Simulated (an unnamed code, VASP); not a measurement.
**Cross-check of SrAl6ZnSi19O49 between VASP and the unnamed code**

One calculation is typed for both programs; each brings its own data sets. How far apart do they land? Of the first pair: The structure shown is frame 133 of the unnamed code's trajectory.

Main program and level: unnamed code; plane waves, with VASP 6.6.1 beside it; PBE.

## 1. The structure

The cell holds 76 atoms: 19 Si, 6 Al, 1 Sr, 1 Zn and 49 O. Cell: a = 10.213 Å, b = 10.213 Å, c = 10.213 Å, α = 90.0°, β = 90.0°, γ = 90.0°. As first built, before any earlier steps moved the atoms or strained the cell (in the runner's words): 76 atoms (19 Si, 6 Al, 1 Sr, 1 Zn, 49 O) placed at random at 2.51 g/cm^3, melted at 4000 K for 10 ps at fixed volume with the Morse and Coulomb pair potential with partial charges (Pedone, Malavasi, Menziani, Cormack and Segre, J. Phys. Chem. B 110, 11780 (2006)). Quenched from 4000 K to 300 K at 10 K/ps and fixed volume, held 10 ps at zero pressure.

## 2. The unnamed code: dynamics, PBE

The unnamed code runs on its default PAW (the set named soft_2) files.

One frame of this run of dynamics is then solved in both programs, so the motion causes no difference.

The input, input.yaml:

```yaml
crystal:
  lattice:
    - [10.2128, 0.0, 0.0]
    - [0.0, 10.2128, 0.0]
    - [0.0, 0.0, 10.2128]
  atoms:
    - { symbol: Si, position: [0.96169, 0.76418, 0.11861] }
    - { symbol: Si, position: [0.1473, 0.34885, 0.31125] }
    - { symbol: Si, position: [0.59166, 0.83713, 0.54494] }
    - { symbol: Si, position: [0.07868, 0.91194, 0.73512] }
    - { symbol: Si, position: [0.04449, 0.04228, 0.01268] }
    - { symbol: Si, position: [0.23123, 0.65302, 0.73919] }
    - { symbol: Si, position: [0.35841, 0.53729, 0.00472] }
    - { symbol: Si, position: [0.45984, 0.35321, 0.34392] }
    - { symbol: Si, position: [0.41714, 0.07402, 0.46443] }
    - { symbol: Si, position: [0.20036, 0.61115, 0.24264] }
    - { symbol: Si, position: [0.48471, 0.80597, 0.09084] }
    - { symbol: Si, position: [0.46322, 0.23166, 0.00921] }
    - { symbol: Si, position: [0.66681, 0.87636, 0.84909] }
    - { symbol: Si, position: [0.71218, 0.73544, 0.29141] }
    - { symbol: Si, position: [0.34654, 0.21637, 0.72951] }
    - { symbol: Si, position: [0.81702, 0.36355, 0.71038] }
    - { symbol: Si, position: [0.95706, 0.31874, 0.07741] }
    - { symbol: Si, position: [0.69346, 0.45094, 0.15554] }
    - { symbol: Si, position: [0.68178, 0.57, 0.86859] }
    - { symbol: Al, position: [0.38131, 0.61119, 0.4818] }
    - { symbol: Al, position: [0.07866, 0.40114, 0.78575] }
    - { symbol: Al, position: [0.54703, 0.43519, 0.62751] }
    - { symbol: Al, position: [0.7589, 0.14717, 0.93389] }
    - { symbol: Al, position: [0.92705, 0.65139, 0.8339] }
    - { symbol: Al, position: [0.31039, 0.02965, 0.18638] }
    - { symbol: Sr, position: [0.0704, 0.95142, 0.37066] }
    - { symbol: Zn, position: [0.08144, 0.19813, 0.6024] }
    - { symbol: O, position: [0.15184, 0.05324, 0.12905] }
    - { symbol: O, position: [0.92639, 0.1626, 0.0232] }
    - { symbol: O, position: [0.4449, 0.3236, 0.67469] }
    - { symbol: O, position: [0.59998, 0.79722, 0.20236] }
    - { symbol: O, position: [0.31845, 0.65923, 0.33404] }
    - { symbol: O, position: [0.6158, 0.20189, 0.99796] }
    - { symbol: O, position: [0.24076, 0.54066, 0.11109] }
    - { symbol: O, position: [0.0684, 0.29767, 0.18567] }
    - { symbol: O, position: [0.76329, 0.98735, 0.8869] }
    - { symbol: O, position: [0.9804, 0.9006, 0.04819] }
    - { symbol: O, position: [0.30424, 0.36082, 0.3009] }
    - { symbol: O, position: [0.94168, 0.65085, 0.01201] }
    - { symbol: O, position: [0.53073, 0.9708, 0.49336] }
    - { symbol: O, position: [0.35016, 0.10416, 0.61039] }
    - { symbol: O, position: [0.54735, 0.87132, 0.95991] }
    - { symbol: O, position: [0.0877, 0.57201, 0.77627] }
    - { symbol: O, position: [0.39163, 0.16621, 0.87146] }
    - { symbol: O, position: [0.97208, 0.8006, 0.75004] }
    - { symbol: O, position: [0.49279, 0.72206, 0.53609] }
    - { symbol: O, position: [0.69826, 0.78358, 0.43981] }
    - { symbol: O, position: [0.20491, 0.28412, 0.73827] }
    - { symbol: O, position: [0.67126, 0.49346, 0.00146] }
    - { symbol: O, position: [0.85112, 0.78573, 0.22738] }
    - { symbol: O, position: [0.96444, 0.35163, 0.68097] }
    - { symbol: O, position: [0.35994, 0.8799, 0.14097] }
    - { symbol: O, position: [0.27738, 0.58704, 0.61297] }
    - { symbol: O, position: [0.3155, 0.02708, 0.35716] }
    - { symbol: O, position: [0.77895, 0.25837, 0.80949] }
    - { symbol: O, position: [0.56867, 0.38637, 0.22602] }
    - { symbol: O, position: [0.44981, 0.65471, 0.05816] }
    - { symbol: O, position: [0.72675, 0.71697, 0.8796] }
    - { symbol: O, position: [0.71537, 0.58452, 0.25315] }
    - { symbol: O, position: [0.09804, 0.01001, 0.86634] }
    - { symbol: O, position: [0.11186, 0.50698, 0.31894] }
    - { symbol: O, position: [0.40487, 0.38694, 0.99103] }
    - { symbol: O, position: [0.0159, 0.37673, 0.94548] }
    - { symbol: O, position: [0.82582, 0.36501, 0.14391] }
    - { symbol: O, position: [0.81498, 0.50831, 0.79677] }
    - { symbol: O, position: [0.09552, 0.73367, 0.20656] }
    - { symbol: O, position: [0.70825, 0.38458, 0.60092] }
    - { symbol: O, position: [0.21301, 0.80629, 0.72129] }
    - { symbol: O, position: [0.10904, 0.25743, 0.43041] }
    - { symbol: O, position: [0.47852, 0.4663, 0.45832] }
    - { symbol: O, position: [0.57057, 0.53208, 0.77157] }
    - { symbol: O, position: [0.40989, 0.15386, 0.12823] }
    - { symbol: O, position: [0.47888, 0.21051, 0.40401] }
    - { symbol: O, position: [0.6342, 0.86818, 0.70161] }
    - { symbol: O, position: [0.30501, 0.60362, 0.87136] }
    - { symbol: O, position: [0.06021, 0.00793, 0.61424] }
kpoints:
  mp_grid: { grid: [1, 1, 1] }
hamiltonian:
  xc: pbe
scf:
  occupations: { method: fermi_dirac, width: 0.05 }
output:
  forces: true
md:
  timestep: 1.0
  n_steps: 400
  ensemble: nvt_nose_hoover
  temperature: 400
  initial_velocities: maxwell_boltzmann
  seed: 3958
```

Command:

```sh
> dft run input.yaml --threads 4 --pin off --max-ram 8192MiB --backend cpu --events-out ev --progress --plain --runs-dir out
```

Numbers of over 12 decimals in the logs are rounded to 6 here.

The log of the run:

```text
Warning: md: disabling space-group detection — thermal motion breaks the input geometry's symmetry, so no spatial operation reduces the k-mesh or symmetrises the density; time reversal is kept, so that k and −k are solved as one point where they differ and the mesh holds both, and exact exchange and, on two spinor components, a DFT+U term hold to it where the run has them: on two components no moment then forms, and  [...]
Engine: dft, aarch64-unknown-linux-gnu
Pseudopotentials: kind: paw
Pseudopotential: Si, paw, valence charge 4, recommended cutoff 420 eV (normal), Si.paw
Pseudopotential: Al, paw, valence charge 3, recommended cutoff 420 eV (normal), Al.paw
Pseudopotential: Sr, paw, valence charge 10, recommended cutoff 420 eV (normal), Sr.paw
Pseudopotential: Zn, paw, valence charge 12, recommended cutoff 420 eV (normal), Zn.paw
Pseudopotential: O, paw, valence charge 6, recommended cutoff 420 eV (normal), O.paw
Functional definition: PBE
  parameter kappa = 0.804
  parameter beta = 0.066725
  exchange = pbe_x(kappa = kappa, mu = beta*pi^2/3)
  correlation = pbe_c(beta = beta)
Crystal: 76 atoms, lattice volume = 1065.208 Å³
Basis set: ecut = 420 eV, 20815 PW (Γ), exchange–correlation on 144×144×144 points (8 copies of the dense FFT grid, shifted against one another)
Bands: 281, of which v1, the nominal top of the filled ones, is band 205 counted from 1 (204 counted from 0)
Symmetry: 1 space group operations
k-points: 1
Non-local potential: Si, projectors of the file, l = 0: 2, l = 1: 2, l = 2: 2
Non-local potential: Al, projectors of the file, l = 0: 2, l = 1: 2, l = 2: 1
Non-local potential: Sr, projectors of the file, l = 0: 3, l = 1: 2, l = 2: 2
Non-local potential: Zn, projectors of the file, l = 0: 2, l = 1: 2, l = 2: 3, l = 3: 1
Non-local potential: O, projectors of the file, l = 0: 2, l = 1: 2, l = 2: 1
PAW form: soft (Blöchl's): semilocal exchange-correlation on the pseudo side does not see the compensation charge
PAW one-centre angular grid: Si, 110 points (default); XC on 64 Gauss nodes
PAW one-centre angular grid: Al, 110 points (default); XC on 64 Gauss nodes
PAW one-centre angular grid: Sr, 110 points (default); XC on 64 Gauss nodes
PAW one-centre angular grid: Zn, 590 points (default); XC on 64 Gauss nodes
PAW one-centre angular grid: O, 110 points (default); XC on 64 Gauss nodes
Initial density: superposition of atomic densities (neutral atoms: chi_scale 0, normalization atom), corrected by the library's trained network
Initial wavefunctions: pseudopotential atomic-orbital guess
Functional: x = pbe(κ = 0.804, μ = 0.219515), c = pbe(β = 0.066725)
SCF iter   1: F=—  HF=-50052.354417 eV  |F-HF|=—  |Δ(HF+E_count)|=         —  Δρ=2.13e-3  dr2=5.60e-2  ethr=1.77e-3  ⟨swp⟩=8.0  Hψ=1500  notcnv=0  defer=20
preconditioner: auto → Resta (q_TF=auto, 2.327 Å⁻¹)  ε∞=3.1  [insulator: Δε(μ)=3.883 eV  Ē_g=15.805 eV  σ=0.050 eV  W_gap=1.00  n_scr=250 (ndim 8)  ℏωp=23.0 eV  f_vac=0.188  D(μ)=0.00/eV (n_scr^D=0)  ε∞_Penn≈3.1]
SCF iter   2: F=—  HF=-50052.351735 eV  |F-HF|=—  |Δ(HF+E_count)|=   2.68e-3  Δρ=1.07e-3  dr2=1.38e-2  ethr=1.37e-5  ⟨swp⟩=2.0  Hψ=479  notcnv=0  defer=66
SCF iter   3: F=—  HF=-50052.354236 eV  |F-HF|=—  |Δ(HF+E_count)|=   2.50e-3  Δρ=4.74e-4  dr2=3.51e-3  ethr=3.36e-6  ⟨swp⟩=2.0  Hψ=418  notcnv=0  defer=66
SCF iter   4: F=—  HF=-50052.354074 eV  |F-HF|=—  |Δ(HF+E_count)|=   1.62e-4  Δρ=1.71e-4  dr2=3.50e-4  ethr=8.57e-7  ⟨swp⟩=2.0  Hψ=360  notcnv=0  defer=66
SCF iter   5: F=—  HF=-50052.354060 eV  |F-HF|=—  |Δ(HF+E_count)|=   1.46e-5  Δρ=9.67e-5  dr2=9.02e-5  ethr=8.54e-8  ⟨swp⟩=2.0  Hψ=368  notcnv=0  defer=66
SCF iter   6: F=—  HF=-50052.354013 eV  |F-HF|=—  |Δ(HF+E_count)|=   4.62e-5  Δρ=2.99e-5  dr2=9.97e-6  ethr=2.20e-8  ⟨swp⟩=2.0  Hψ=411  notcnv=0  defer=66
SCF iter   7: F=—  HF=-50052.355372 eV  |F-HF|=—  |Δ(HF+E_count)|=   1.36e-3  Δρ=1.34e-5  dr2=1.99e-6  ethr=2.43e-9  ⟨swp⟩=2.0  Hψ=409  notcnv=0  defer=71
SCF iter   8: F=—  HF=-50052.355372 eV  |F-HF|=—  |Δ(HF+E_count)|=   2.83e-7  Δρ=5.30e-6  dr2=3.39e-7  ethr=4.85e-10  ⟨swp⟩=2.0  Hψ=377  notcnv=0  defer=71
SCF iter   9: F=-50052.355372 eV  HF=-50052.355372 eV  |F-HF|=1.97e-8  |Δ(HF+E_count)|=   1.16e-8  Δρ=1.94e-6  dr2=4.17e-8  ethr=1.85e-11  ⟨swp⟩=4.0  Hψ=862  notcnv=0
SCF 1 converged in 9 iterations: F = -50052.355372 eV  dr2 = 4.17e-8
  greatest PAW one-centre occupation: 0.990 electrons in one spin orbital (limit 2), on the Zn atom at site 26 (counted from 0), in its partial waves of l = 2
[...]
md step   393: t =   393.00 fs  T =   381.4 K  F+E_penalty+E_count = -50053.72173238 eV  E_kin = 3.697338 eV  conserved = -50048.48413003 eV  (4 SCF iters)
[... from here on, the SCF cycles and remarks between the steps are left out ...]
md step   394: t =   394.00 fs  T =   377.1 K  F+E_penalty+E_count = -50053.68063999 eV  E_kin = 3.655334 eV  conserved = -50048.48388008 eV  (4 SCF iters)
md step   395: t =   395.00 fs  T =   373.6 K  F+E_penalty+E_count = -50053.64804367 eV  E_kin = 3.621787 eV  conserved = -50048.48370948 eV  (4 SCF iters)
md step   396: t =   396.00 fs  T =   371.3 K  F+E_penalty+E_count = -50053.62710205 eV  E_kin = 3.599834 eV  conserved = -50048.48364402 eV  (4 SCF iters)
md step   397: t =   397.00 fs  T =   370.4 K  F+E_penalty+E_count = -50053.61929496 eV  E_kin = 3.590947 eV  conserved = -50048.48368998 eV  (3 SCF iters)
md step   398: t =   398.00 fs  T =   370.8 K  F+E_penalty+E_count = -50053.62427560 eV  E_kin = 3.594789 eV  conserved = -50048.48383733 eV  (4 SCF iters)
md step   399: t =   399.00 fs  T =   372.3 K  F+E_penalty+E_count = -50053.63999418 eV  E_kin = 3.609331 eV  conserved = -50048.48406078 eV  (3 SCF iters)
md step   400: t =   400.00 fs  T =   374.6 K  F+E_penalty+E_count = -50053.66306177 eV  E_kin = 3.631219 eV  conserved = -50048.48432052 eV  (8 SCF iters)
SCF converged after 8 iterations
Free energy (F): -50053.663062 eV
Harris-Foulkes:  -50053.663062 eV  (|F-HF|=9.76e-9)
Internal energy: -50053.663062 eV  (E = F + TS)
E sigma→0 (E₀):  -50053.663062 eV
Fermi energy:    4.725743 eV
--- Per-component energies (eV) ---
  E_band       = -1911.110720
  E_kinetic    = 10106.943918
  E_local      = -31993.064407  (includes V_loc(G=0)·N_el)
  E_nonlocal   = 3687.633111
  E_hartree    = 12269.992138
  E_xc         = -5245.968355
  E_vxc        = -5933.955544  (∫ρ·V_xc dr)
  E_paw        = -24866.256864  (= ΣΔE_a)
  E_vpaw       = -2318.777461  (= ΣTr[D̂ρ^β])
  E_aug_tail   = 0.124625  (compensation charges beyond the density's cutoff)
  E_ewald      = -14013.067226
  E_smearing   = -0.000000  (= −TS)
  E_closure    = -0.000000  (closes the sum)
  Σ components = -50053.663062   (vs F -50053.663062, Δ=0.00e0)
--- Forces (eV/Å), atoms counted from 1 ---
  atom   1  Si    -0.43610334    -0.96369922    -1.60646409
  atom   2  Si    -1.18810221    -2.02830479     0.06127431
  atom   3  Si    -0.04972665     0.74402678    -0.92177291
  atom   4  Si    -0.00688191     0.79014445    -0.20223085
  atom   5  Si    -1.22040992    -0.22309519     0.13182165
  atom   6  Si    -0.47829218     0.64390846    -0.87595631
  atom   7  Si    -2.83058820     0.42582842    -1.05947454
  atom   8  Si    -0.56370009     1.61403297     0.60036728
  atom   9  Si     2.05646798    -0.83160987     0.11367618
  atom  10  Si     1.04781503    -1.69671390     2.19744966
  atom  11  Si     1.86058609    -0.26934253     1.45437937
  atom  12  Si    -0.05013770    -1.62452530    -0.98104723
  atom  13  Si     0.89374031     0.67303017     1.17915861
  atom  14  Si    -2.59748555     0.05089970     0.26844788
  atom  15  Si     0.80474030    -0.57446580    -0.71314803
  atom  16  Si    -4.08883432    -0.21109283    -1.76259753
  atom  17  Si    -1.39565408    -1.16489664     1.83239359
  atom  18  Si    -0.76056537     0.68108686    -0.88823795
  atom  19  Si     0.13127607    -0.60009377    -0.77943456
  atom  20  Al     0.31405999    -0.49170802    -0.73878824
  atom  21  Al    -0.55880672    -0.44663828     0.97853559
  atom  22  Al     2.19297024     1.37882169    -0.60261904
  atom  23  Al    -0.27191736     0.56888661     0.36466591
  atom  24  Al    -0.58782211     0.48223647     0.20633734
[...]
atom  69  O      0.65030574     0.10060599     0.70702200
  atom  70  O      0.75977602    -1.12909529    -0.84152094
  atom  71  O     -0.36464594    -0.73316514     0.19951953
  atom  72  O      0.87382660     0.30589901    -0.08815100
  atom  73  O     -0.24903968    -0.49807657    -0.61920393
  atom  74  O     -0.11335100    -0.53931898     0.07914352
  atom  75  O      0.77309006    -0.80845598     0.67797163
  atom  76  O      0.19222863    -0.94366360     0.41987720
  max |Σ_I F_I| component: 1.68e-4 eV/Å
--- MD trajectory: 400 steps, t = 0.0 → 400.0 fs ---
  final state: T = 374.6 K   F+E_penalty+E_count = -50053.66306177 eV   E_kin = 3.631219 eV
  conserved energy: peak-to-peak 9.725e-3 eV (1.280e-4 eV/atom) over 400.0 fs
```

Wall time 22 min (4 threads of Arm Neoverse V2, shared host); peak memory 1.3 GiB.

Reading the cycles: dr2 is the Hartree energy of the density residual (eV), the measure of convergence; HF is the Harris–Foulkes estimate of the energy, which meets the free energy F at convergence.

(Part 1 of 3 ends here.)

[Lines on the potential files, build, host, timing and source positions are cut from VASP's logs without a mark.]

[Logs are printed without paths, hosts, clocks, repeated set-up lines and the standing remarks that a program may print on its own settings, such as how far it seeks lower states.]

[Hosts, paths, dates, database ids (printed as entryN), source tags and the programs' standing remarks are cut or masked in the printed files.]

[VASP runs that did not converge can be left out without a line of their own.]
